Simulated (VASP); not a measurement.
# SbAs (R-3m) in VASP: single point with PBEsol

Aim: the single point of SbAs with PBEsol.

All numbers are computed with VASP 6.6.1; they aren't measurements. Logs are shortened: lines on timing, memory, paths and dates and some standing lists are left out, and cuts for length are marked.

**1. The cell of the first run**

Symmetry: R-3m, No. 166, trigonal system. The conventional cell has a = 4.025 Å, b = 4.025 Å, c = 10.837 Å, α = 90.00°, β = 90.00°, γ = 120.00°. Within 4.1 Å of Sb (site symmetry -3m) lie 6 As at 2.94 Å and 6 Sb at 4.03 Å. As (site symmetry -3m) has 6 Sb at 2.94 Å and 6 As at 4.03 Å within 4.1 Å.

**2. Single point, PBEsol**

Input file INCAR:

```
SYSTEM = SbAs
  ALGO = Normal
  EDIFF = 1E-6
  ENCUT = 520
  GGA = PS
  ISIF = 2
  ISMEAR = 0
  LASPH = .True.
  LCHARG = .False.
  LREAL = .False.
  LWAVE = .False.
  NBANDS = 12
  NELM = 100
  PREC = Accurate
  SIGMA = 0.15
```

Input file KPOINTS:

```
k-points
0
Gamma
  18 18 18
  0 0 0
```

Input file POSCAR:

```
SbAs
1.0
    2.0127488605      1.1620610964      3.6123300000
   -2.0127488605      1.1620610964      3.6123300000
    0.0000000000     -2.3241221929      3.6123300000
Sb As
1 1
Direct
    0.5000000000      0.5000000000      0.5000000000
    0.0000000000      0.0000000000      0.0000000000
```

Potentials or basis: VASP PAW PBE potentials, release 64 (Sb, As).

Run with:

```sh
$ cat potpaw_PBE.64/Sb/POTCAR potpaw_PBE.64/As/POTCAR > POTCAR
$ mpirun -np 1 vasp_std > vasp.out
```

OUTCAR:

```text
SYSTEM = SbAs
   EDIFF = 1E-6
   ENCUT = 520
   GGA = PS
   ISIF = 2
   ISMEAR = 0
   LASPH = .True.
   LREAL = .False.
   NELM = 100
   PREC = Accurate

 ion  position               nearest neighbor table
   1  0.500  0.500  0.500-   2 2.94   2 2.94   2 2.94   2 2.94   2 2.94   2 2.94
   2  0.000  0.000  0.000-   1 2.94   1 2.94   1 2.94   1 2.94   1 2.94   1 2.94

  LATTYP: Found a trigonal (rhomboedric) cell.
 ALAT       =     4.2954012614
 COS(alpha) =     0.5608613182

  Lattice vectors:

 A1 = (   2.0127488605,   1.1620610964,   3.6123300000)
 A2 = (  -2.0127488605,   1.1620610964,   3.6123300000)
 A3 = (   0.0000000000,  -2.3241221929,   3.6123300000)

Analysis of symmetry for initial positions (statically):
=====================================================================
 Subroutine PRICEL returns:
 Original cell was already a primitive cell.

 Routine SETGRP: Setting up the symmetry group for a
 trigonal (rhombohedral) supercell.

 Subroutine GETGRP returns: Found 12 space group operations
 (whereof 12 operations were pure point group operations)
 out of a pool of 12 trial point group operations.

The static configuration has the point symmetry D_3d.

Analysis of symmetry for dynamics (positions and initial velocities):
=====================================================================
 Subroutine PRICEL returns:
 Original cell was already a primitive cell.

 Routine SETGRP: Setting up the symmetry group for a
 trigonal (rhombohedral) supercell.

 Subroutine GETGRP returns: Found 12 space group operations
 (whereof 12 operations were pure point group operations)
 out of a pool of 12 trial point group operations.

The dynamic configuration has the point symmetry D_3d.

 Subroutine INISYM returns: Found 12 space group operations
 (whereof 12 operations are pure point group operations),
 and found     1 'primitive' translations

----------------------------------------------------------------------------------------

                                     Primitive cell

  volume of cell :      50.6941

  direct lattice vectors                    reciprocal lattice vectors
     2.012748860  1.162061096  3.612330000     0.248416486  0.143423325  0.092276545
    -2.012748860  1.162061096  3.612330000    -0.248416486  0.143423325  0.092276545
     0.000000000 -2.324122193  3.612330000     0.000000000 -0.286846651  0.092276545

  length of vectors
[... 91 lines left out ...]
   TEBEG  =    0.0;   TEEND  =   0.0 temperature during run
   PSTRESS=    0.0 pullay stress
   NELECT =      10.0000    total number of electrons
   NUPDOWN=      -1.0000    fix difference up-down
   EMIN   =  10.00;   EMAX   =-10.00  energy-range for DOS
   EFERMI =   0.00;   METHOD = LEGACY
   ISMEAR =     0;   SIGMA  =   0.15  broadening in eV -4-tet -1-fermi 0-gaus
   EFERMI_NEDOS =   21; number of points for ismear=-14 and -15
   IALGO  =     38    algorithm
   IMIX   =      4    mixing-type and parameters
     AMIX     =   0.40;   BMIX     =  1.00
     AMIX_MAG =   1.60;   BMIX_MAG =  1.00
  volume/ion in A,a.u.               =      25.35       171.05
  Fermi-wavevector in a.u.,A,eV,Ry     =   0.952992  1.800893 12.356717  0.908193
  Thomas-Fermi vector in A             =   2.081606
   LORBIT       =      0    0 simple, 1 ext, 2 COOP (PROOUT), +10 PAW based schemes
   GGA     = PS    functional components
   LHFCALC =     F    Hartree Fock is set to
   AEXX    =    0.0000 exact exchange contribution
   IVDW    =     0    specifies the selected vdW correction
   LEPSILON=     F    determine dielectric tensor
   LRPA    =     F    only Hartree local field effects (RPA)
 non-spin polarized calculation
 Gauss-broadening in eV      SIGMA  =   0.15
  energy-cutoff  :      520.00
  volume of cell :       50.69
 maximum number of plane-waves:      1395
   NGX = 15   NGY = 15   NGZ = 15

 number of electron      10.0000000 magnetization

 Free energy of the ion-electron system (eV)
  ---------------------------------------------------
  ext. energy  EPLUGINS =         0.00000000
  ---------------------------------------------------
  free energy    TOTEN  =        -9.55060440 eV

  energy without entropy =       -9.53934607  energy(sigma->0) =       -9.54497524

 E-fermi :   6.2231     XC(G=0): -10.0051

 val. band max:        6.2223255276   @ k =   0.5000   0.2778   0.2222
 cond. band min:       6.2263529691   @ k =   0.4444   0.2778   0.2778
 fundamental gap:      0.0040274415
 Fermi energy:         6.2230783167

 k-point     1 :       0.0000    0.0000    0.0000
  band No.  band energies     occupation
      1      -7.1229      2.00000
      2       1.0732      2.00000
      3       3.7969      2.00000
      4       4.9813      2.00000
      5       4.9813      2.00000
      6       9.7934      0.00000
      7       9.7934      0.00000
      8      10.2249      0.00000
      9      10.9458      0.00000
     10      12.0805      0.00000
     11      12.0805      0.00000
     12      13.9797      0.00000
[... 331 lines left out ...]
 k-point    24 :      -0.2222    0.0556    0.0000
  band No.  band energies     occupation
      1      -6.3978      2.00000
      2      -0.8611      2.00000
      3       4.0391      2.00000
      4       4.8502      2.00000
      5       5.6045      2.00000
      6       7.1994      0.00000
      7       7.4572      0.00000
      8       9.1779      0.00000
      9      11.5486      0.00000
     10      12.5773      0.00000
     11      14.1377      0.00000
     12      16.2779      0.00000

 [... further k-points ...]

------------------------ aborting loop because EDIFF is reached ----------------------------------------

  FORCE on cell =-STRESS in cart. coord.  units (eV):
  Direction    XX          YY          ZZ          XY          YZ          ZX
  --------------------------------------------------------------------------------------
  -------------------------------------------------------------------------------------
  Total       -0.8820266     -0.8820266     -2.0199495      0.0000000      0.0000000      0.0000000
  in kB      -27.8762943    -27.8762943    -63.8401462      0.0000000      0.0000000      0.0000000
  external PRESSURE =     -39.8642450 kB  Pullay stress =       0.0000000 kB

 VOLUME and BASIS-vectors are now :
 -----------------------------------------------------------------------------
  energy-cutoff  :      520.00
  volume of cell :       50.69
      direct lattice vectors                 reciprocal lattice vectors
     2.012748860  1.162061096  3.612330000     0.248416486  0.143423325  0.092276545
    -2.012748860  1.162061096  3.612330000    -0.248416486  0.143423325  0.092276545
     0.000000000 -2.324122193  3.612330000     0.000000000 -0.286846651  0.092276545

 POSITION                                       TOTAL-FORCE (eV/Angst)
 -----------------------------------------------------------------------------------
      0.00000     -0.00000      5.41850        -0.000000     -0.000000      0.000000
      0.00000      0.00000      0.00000         0.000000      0.000000     -0.000000
 -----------------------------------------------------------------------------------
    total drift:                               -0.000000     -0.000000     -0.000000

  FREE ENERGIE OF THE ION-ELECTRON SYSTEM (eV)
  ---------------------------------------------------
  free  energy   TOTEN  =        -9.5506043961 eV

  energy  without entropy=       -9.5393460742  energy(sigma->0) =       -9.54497524
```

It took 1.8 min on 1 thread of Intel Xeon Platinum 8488C (Sapphire Rapids), shared host; peak memory 0.5 GiB.

What came out:

| Property | Result |
| --- | --- |
| Free energy | -9.5506 eV |
| Pressure | -4.0 GPa |
| Band gap on the k mesh | zero (bands 5 and 6 overlap by 1.31 eV) |

Levels at points of the mesh, in eV from the Fermi level:
```
           k point  band 2  band 3  band 4  band 5  band 6  band 7  band 8  band 9
(0.00, 0.00, 0.00)   -5.15   -2.43   -1.24   -1.24    3.57    3.57    4.00    4.72
(0.50, 0.00, 0.00)   -9.78   -1.25   -0.86   -0.76   -0.07   -0.05    0.46    8.33
(0.50, 0.50, 0.00)   -7.78   -5.94   -4.05   -3.28    2.47    5.35    5.59    7.09
(0.50, 0.50, 0.50)  -10.21   -0.45   -0.45    0.36    0.36    0.43    1.26    8.45
```

Caveat: the cell stands under tension; the PAW data sets were made with another functional, which shifts forces and pressure a little; spin-orbit coupling is left out, which moves the levels of the heavy elements.
